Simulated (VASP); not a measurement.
# C (R-3m) in VASP: further runs

The runs below take C through single point, with LDA.

Program: VASP 6.6.1. These are calculated values, not measurements. Logs are shortened: lines on timing, memory, paths and dates and some standing lists are left out, and cuts for length are marked.

## Step 1: The cell of the first run

The structure is trigonal, space group R-3m (No. 166). The conventional cell has a = 2.509 Å, b = 2.509 Å, c = 6.180 Å, α = 90.00°, β = 90.00°, γ = 120.00°. C (site symmetry 3m) is surrounded by 4 C at 1.54 Å.

This isn't the form of C at room conditions, which is graphite.

## Step 2: Single point, LDA (biaxial strain -0.5%)

Input file INCAR:

```
SYSTEM = C
ALGO = Normal ; EDIFF = 1E-6
ENCUT = 520 ; GGA = CA
ISIF = 2 ; ISMEAR = 0
LASPH = .True. ; LCHARG = .False.
LREAL = .False. ; LUSENCCL = .False.
LWAVE = .False. ; NBANDS = 11
NELM = 80 ; PREC = Accurate
SIGMA = 0.01
```

Input file KPOINTS:

```
k-points
0
Gamma
  8 8 8
  0 0 0
```

Input file POSCAR:

```
C
1.0
   -1.2547278547     -0.7244174630      2.0600964673
    1.2547278547     -0.7244174630      2.0600964673
    0.0000000000      1.4488349310      2.0600964655
C
2
Direct
    0.5000376194      0.5000376194      0.5000376194
    0.7499623806      0.7499623806      0.7499623806
```

Potentials or basis: VASP PAW LDA potentials, release 64 (C).

On the command line:

```console
$ cat potpaw_LDA.64/C/POTCAR > POTCAR
$ mpirun -np 1 vasp_std > vasp.out
```

OUTCAR:

```text
SYSTEM = C
   EDIFF = 1E-6
   ENCUT = 520
   GGA = CA
   ISIF = 2
   ISMEAR = 0
   LASPH = .True.
   LREAL = .False.
   NELM = 80
   PREC = Accurate

 ion  position               nearest neighbor table
   1  0.500  0.500  0.500-   2 1.54   2 1.54   2 1.54   2 1.54
   2  0.750  0.750  0.750-   1 1.54   1 1.54   1 1.54   1 1.54

  LATTYP: Found a trigonal (rhomboedric) cell.
 ALAT       =     2.5185551621
 COS(alpha) =     0.5036064387

  Lattice vectors:

 A1 = (  -1.2547278547,  -0.7244174630,   2.0600964673)
 A2 = (   1.2547278547,  -0.7244174630,   2.0600964673)
 A3 = (   0.0000000000,   1.4488349310,   2.0600964655)

Analysis of symmetry for initial positions (statically):
=====================================================================
 Subroutine PRICEL returns:
 Original cell was already a primitive cell.

 Routine SETGRP: Setting up the symmetry group for a
 trigonal (rhombohedral) supercell.

 Subroutine GETGRP returns: Found 12 space group operations
 (whereof  6 operations were pure point group operations)
 out of a pool of 12 trial point group operations.

The static configuration has the point symmetry C_3v.
 The point group associated with its full space group is D_3d.

Analysis of symmetry for dynamics (positions and initial velocities):
=====================================================================
 Subroutine PRICEL returns:
 Original cell was already a primitive cell.

 Routine SETGRP: Setting up the symmetry group for a
 trigonal (rhombohedral) supercell.

 Subroutine GETGRP returns: Found 12 space group operations
 (whereof  6 operations were pure point group operations)
 out of a pool of 12 trial point group operations.

The dynamic configuration has the point symmetry C_3v.
 The point group associated with its full space group is D_3d.

 Subroutine INISYM returns: Found 12 space group operations
 (whereof  6 operations are pure point group operations),
 and found     1 'primitive' translations

----------------------------------------------------------------------------------------

                                     Primitive cell

  volume of cell :      11.2351

  direct lattice vectors                    reciprocal lattice vectors
    -1.254727855 -0.724417463  2.060096467    -0.398492787 -0.230069918  0.161804721
     1.254727855 -0.724417463  2.060096467     0.398492787 -0.230069918  0.161804721
     0.000000000  1.448834931  2.060096466     0.000000000  0.460139836  0.161804720

  length of vectors
     2.518555162  2.518555162  2.518555162     0.487759609  0.487759609  0.487759609

  position of ions in fractional coordinates (direct lattice)
     0.500037619  0.500037619  0.500037619
     0.749962381  0.749962381  0.749962381

  ion indices of the primitive-cell ions
   primitive index   ion index
                 1           1
                 2           2

----------------------------------------------------------------------------------------

 KPOINTS: k-points

Automatic generation of k-mesh.
 Grid dimensions read from file:
 generate k-points for:    8    8    8

 Generating k-lattice:

  Cartesian coordinates                     Fractional coordinates (reciprocal lattice)
    -0.049811598 -0.028758740  0.020225590     0.125000000  0.000000000 -0.000000000
     0.049811598 -0.028758740  0.020225590     0.000000000  0.125000000 -0.000000000
     0.000000000  0.057517480  0.020225590     0.000000000  0.000000000  0.125000000

  Length of vectors
     0.060969951  0.060969951  0.060969951

  Shift w.r.t. Gamma in fractional coordinates (k-lattice)
     0.000000000  0.000000000  0.000000000

 Subroutine IBZKPT returns following result:
 ===========================================

 Found     65 irreducible k-points:

 Following reciprocal coordinates:
            Coordinates               Weight
  0.000000  0.000000  0.000000      1.000000
  0.125000  0.000000  0.000000      6.000000
  0.250000  0.000000  0.000000      6.000000
  0.375000  0.000000  0.000000      6.000000
  0.500000  0.000000  0.000000      3.000000
  0.125000  0.125000  0.000000      6.000000
[... 16 lines left out ...]
  0.250000  0.125000  0.125000      6.000000
  0.375000  0.125000  0.125000      6.000000
 [... further k-points ...]
   k-points           NKPTS =     65   k-points in BZ     NKDIM =     65   number of bands    NBANDS=     11
   number of dos      NEDOS =    301   number of ions     NIONS =      2
   total plane-waves  NPLWV =   8000
   dimension x,y,z NGX =    20 NGY =   20 NGZ =   20
   dimension x,y,z NGXF=    40 NGYF=   40 NGZF=   40
   ions per type =               2
   NGX,Y,Z   is equivalent  to a cutoff of  13.20, 13.20, 13.20 a.u.
   NGXF,Y,Z  is equivalent  to a cutoff of  26.40, 26.40, 26.40 a.u.
 SYSTEM =  C
   PREC   = accura    normal or accurate (medium, high low for compatibility)
   ISTART =      0    job   : 0-new  1-cont  2-samecut
   ICHARG =      2    charge: 1-file 2-atom 10-const
   ISPIN  =      1    spin polarized calculation?
   LNONCOLLINEAR =      F non collinear calculations
   LSORBIT =      F    spin-orbit coupling
   LASPH  =      T    aspherical Exc in radial PAW
   ENCUT  =  520.0 eV  38.22 Ry    6.18 a.u.   4.68  4.68  4.68*2*pi/ulx,y,z
   NELM   =     80;   NELMIN=  2; NELMDL= -5     # of ELM steps
   EDIFF  = 0.1E-05   stopping-criterion for ELM
   LREAL  =      F    real-space projection
   EDIFFG = 0.1E-04   stopping-criterion for IOM
   NSW    =      0    number of steps for IOM
   IBRION =     -1    ionic relax: 0-MD 1-quasi-New 2-CG
   NFREE  =      0    steps in history (QN), initial steepest desc. (CG)
   ISIF   =      2    stress and relaxation
   ISYM   =      2    0-nonsym 1-usesym 2-fastsym
   POTIM  = 0.5000    time-step for ionic-motion
   TEBEG  =    0.0;   TEEND  =   0.0 temperature during run
   PSTRESS=    0.0 pullay stress
   NELECT =       8.0000    total number of electrons
   NUPDOWN=      -1.0000    fix difference up-down
   EMIN   =  10.00;   EMAX   =-10.00  energy-range for DOS
   EFERMI =   0.00;   METHOD = LEGACY
   ISMEAR =     0;   SIGMA  =   0.01  broadening in eV -4-tet -1-fermi 0-gaus
   EFERMI_NEDOS =   21; number of points for ismear=-14 and -15
   IALGO  =     38    algorithm
   IMIX   =      4    mixing-type and parameters
     AMIX     =   0.40;   BMIX     =  1.00
     AMIX_MAG =   1.60;   BMIX_MAG =  1.00
  volume/ion in A,a.u.               =       5.62        37.91
  Fermi-wavevector in a.u.,A,eV,Ry     =   1.461882  2.762557 29.077009  2.137100
  Thomas-Fermi vector in A             =   2.578161
   LORBIT       =      0    0 simple, 1 ext, 2 COOP (PROOUT), +10 PAW based schemes
   GGA     = CA    functional components
   LHFCALC =     F    Hartree Fock is set to
   AEXX    =    0.0000 exact exchange contribution
   IVDW    =     0    specifies the selected vdW correction
   LEPSILON=     F    determine dielectric tensor
   LRPA    =     F    only Hartree local field effects (RPA)
 non-spin polarized calculation
 Gauss-broadening in eV      SIGMA  =   0.01
  energy-cutoff  :      520.00
  volume of cell :       11.24
 maximum number of plane-waves:       312
   NGX =  9   NGY =  9   NGZ =  9

 number of electron       7.9999999 magnetization

 Free energy of the ion-electron system (eV)
  ---------------------------------------------------
  ext. energy  EPLUGINS =         0.00000000
  ---------------------------------------------------
  free energy    TOTEN  =       -20.23993533 eV

  energy without entropy =      -20.23993533  energy(sigma->0) =      -20.23993533

 E-fermi :  10.0425     XC(G=0): -13.5461

 val. band max:        9.8705043154   @ k =   0.0000   0.0000   0.0000
 cond. band min:      13.9860374001   @ k =   0.3750   0.3750   0.0000
 fundamental gap:      4.1155330847
 Fermi energy:        10.0425392736

 k-point     1 :       0.0000    0.0000    0.0000
  band No.  band energies     occupation
      1     -11.5821      2.00000
      2       9.8550      2.00000
      3       9.8705      2.00000
      4       9.8705      2.00000
      5      15.3293      0.00000
      6      15.4868      0.00000
      7      15.4868      0.00000
      8      23.6448      0.00000
      9      28.9959      0.00000
     10      36.6032      0.00000
     11      36.6032      0.00000

 k-point     2 :       0.1250    0.0000    0.0000
  band No.  band energies     occupation
      1     -11.1463      2.00000
      2       7.4754      2.00000
      3       9.1940      2.00000
      4       9.2082      2.00000
      5      16.2153      0.00000
      6      16.3511      0.00000
      7      16.7667      0.00000
      8      23.9239      0.00000
      9      29.6281      0.00000
     10      33.3064      0.00000
     11      33.3939      0.00000

 k-point     3 :       0.2500    0.0000    0.0000
  band No.  band energies     occupation
      1      -9.8511      2.00000
      2       3.3058      2.00000
      3       8.0932      2.00000
      4       8.0998      2.00000
      5      17.5650      0.00000
      6      17.6878      0.00000
      7      18.1290      0.00000
      8      24.6178      0.00000
      9      30.3837      0.00000
     10      32.1738      0.00000
     11      32.3162      0.00000
[... 267 lines left out ...]
 k-point    23 :       0.2500    0.1250    0.1250
  band No.  band energies     occupation
      1     -10.4315      2.00000
      2       5.9096      2.00000
      3       6.5724      2.00000
      4       9.1119      2.00000
      5      16.6430      0.00000
      6      17.9180      0.00000
      7      18.0953      0.00000
      8      23.8866      0.00000
      9      30.3466      0.00000
     10      30.7004      0.00000
     11      32.9949      0.00000

 k-point    24 :       0.3750    0.1250    0.1250
  band No.  band energies     occupation
      1      -8.8693      2.00000
      2       2.1515      2.00000
      3       5.4443      2.00000
      4       8.0123      2.00000
      5      18.0155      0.00000
      6      18.5618      0.00000
      7      19.4914      0.00000
      8      24.1386      0.00000
      9      30.4584      0.00000
     10      30.6217      0.00000
     11      33.6417      0.00000

 [... further k-points ...]

------------------------ aborting loop because EDIFF is reached ----------------------------------------

  FORCE on cell =-STRESS in cart. coord.  units (eV):
  Direction    XX          YY          ZZ          XY          YZ          ZX
  --------------------------------------------------------------------------------------
  -------------------------------------------------------------------------------------
  Total       -0.3792816     -0.3792816     -0.8114068      0.0000000     -0.0000000      0.0000000
  in kB      -54.0872788    -54.0872788   -115.7102923      0.0000000     -0.0000000      0.0000000
  external PRESSURE =     -74.6282833 kB  Pullay stress =       0.0000000 kB

 VOLUME and BASIS-vectors are now :
 -----------------------------------------------------------------------------
  energy-cutoff  :      520.00
  volume of cell :       11.24
      direct lattice vectors                 reciprocal lattice vectors
    -1.254727855 -0.724417463  2.060096467    -0.398492787 -0.230069918  0.161804721
     1.254727855 -0.724417463  2.060096467     0.398492787 -0.230069918  0.161804721
     0.000000000  1.448834931  2.060096466     0.000000000  0.460139836  0.161804720

 POSITION                                       TOTAL-FORCE (eV/Angst)
 -----------------------------------------------------------------------------------
      0.00000      0.00000      3.09038         0.000000      0.000000      0.001837
      0.00000      0.00000      4.63498         0.000000     -0.000000     -0.001837
 -----------------------------------------------------------------------------------
    total drift:                               -0.000000     -0.000000     -0.000000

  FREE ENERGIE OF THE ION-ELECTRON SYSTEM (eV)
  ---------------------------------------------------
  free  energy   TOTEN  =       -20.2399353316 eV

  energy  without entropy=      -20.2399353316  energy(sigma->0) =      -20.23993533
```

It took 60 s on 1 × NVIDIA H100 80GB with 1 thread of AMD EPYC 7R13 (Zen 3), shared host; peak memory 1.2 GiB.

What came out:

- Free energy: -20.2399 eV
- Pressure: -7.5 GPa
- Band gap on the k mesh: 4.12 eV, indirect (least direct gap 5.46 eV)

A k mesh can miss the band edges.

## Step 3: Single point, LDA (biaxial strain -2%)

Input file INCAR:

```
  PREC = Accurate
  ENCUT = 520
  EDIFF = 1E-7
  ISMEAR = 0
  SIGMA = 0.01
  LREAL = False
  LASPH = True
  NELM = 80
  ALGO = Normal
  ISIF = 2
  LWAVE = False
  LCHARG = False
  GGA = CA
  NBANDS = 11
  LUSENCCL = False
```

Input file KPOINTS:

```
regular mesh
0
Gamma
  10 10 10
```

Input file POSCAR:

```
C
1.0
   -1.2358123594     -0.7134965967      2.0623579238
    1.2358123594     -0.7134965967      2.0623579238
    0.0000000000      1.4269931984      2.0623579221
C
2
Direct
    0.5001928921      0.5001928921      0.5001928921
    0.7498071079      0.7498071079      0.7498071079
```

Potentials or basis: VASP PAW LDA potentials, release 64 (C).

On the command line:

```console
$ cat potpaw_LDA.64/C/POTCAR > POTCAR
$ mpirun -np 1 vasp_std > vasp.out
```

OUTCAR:

```text
PREC = Accurate
   ENCUT = 520
   EDIFF = 1E-7
   ISMEAR = 0
   LREAL = False
   LASPH = True
   NELM = 80
   ISIF = 2
   GGA = CA

 ion  position               nearest neighbor table
   1  0.500  0.500  0.500-   2 1.52   2 1.52   2 1.52   2 1.54
   2  0.750  0.750  0.750-   1 1.52   1 1.52   1 1.52   1 1.54

  LATTYP: Found a trigonal (rhomboedric) cell.
 ALAT       =     2.5079134329
 COS(alpha) =     0.5143649978

  Lattice vectors:

[... 523 lines left out ...]

 [... further k-points ...]

------------------------ aborting loop because EDIFF is reached ----------------------------------------

  FORCE on cell =-STRESS in cart. coord.  units (eV):
  Direction    XX          YY          ZZ          XY          YZ          ZX
  --------------------------------------------------------------------------------------
  -------------------------------------------------------------------------------------
  Total        1.0267389      1.0267389     -0.7591569      0.0000000     -0.0000000      0.0000000
  in kB      150.7685842    150.7685842   -111.4762572      0.0000000     -0.0000002      0.0000000
  external PRESSURE =      63.3536371 kB  Pullay stress =       0.0000000 kB

 VOLUME and BASIS-vectors are now :
 -----------------------------------------------------------------------------
  energy-cutoff  :      520.00
  volume of cell :       10.91
      direct lattice vectors                 reciprocal lattice vectors
    -1.235812359 -0.713496597  2.062357924    -0.404592167 -0.233591396  0.161627296
     1.235812359 -0.713496597  2.062357924     0.404592167 -0.233591396  0.161627296
     0.000000000  1.426993198  2.062357922     0.000000000  0.467182793  0.161627295

 POSITION                                       TOTAL-FORCE (eV/Angst)
 -----------------------------------------------------------------------------------
      0.00000      0.00000      3.09473         0.000000      0.000000      0.007137
      0.00000      0.00000      4.63911         0.000000     -0.000000     -0.007137
 -----------------------------------------------------------------------------------
    total drift:                                0.000000      0.000000      0.000000

  FREE ENERGIE OF THE ION-ELECTRON SYSTEM (eV)
  ---------------------------------------------------
  free  energy   TOTEN  =       -20.2295300878 eV

  energy  without entropy=      -20.2295300878  energy(sigma->0) =      -20.22953009
```

Wall time 1.8 min (1 × NVIDIA H100 80GB with 1 thread of AMD EPYC 7R13 (Zen 3), shared host); peak memory 1.2 GiB.

What came out:

* Free energy: -20.2295 eV
* Pressure: 6.3 GPa
* Largest force: 0.007 eV/Å
* Band gap on the k mesh: 4.16 eV, indirect (least direct gap 5.18 eV)

Forces in eV/Å, atoms in the order of the input:
```
C    0.000  0.000  0.007
C    0.000  0.000 -0.007
```

Stress tensor (GPa, compression positive):
```
 15.08   0.00   0.00
  0.00  15.08   0.00
  0.00   0.00 -11.15
```

A k mesh can miss the band edges.
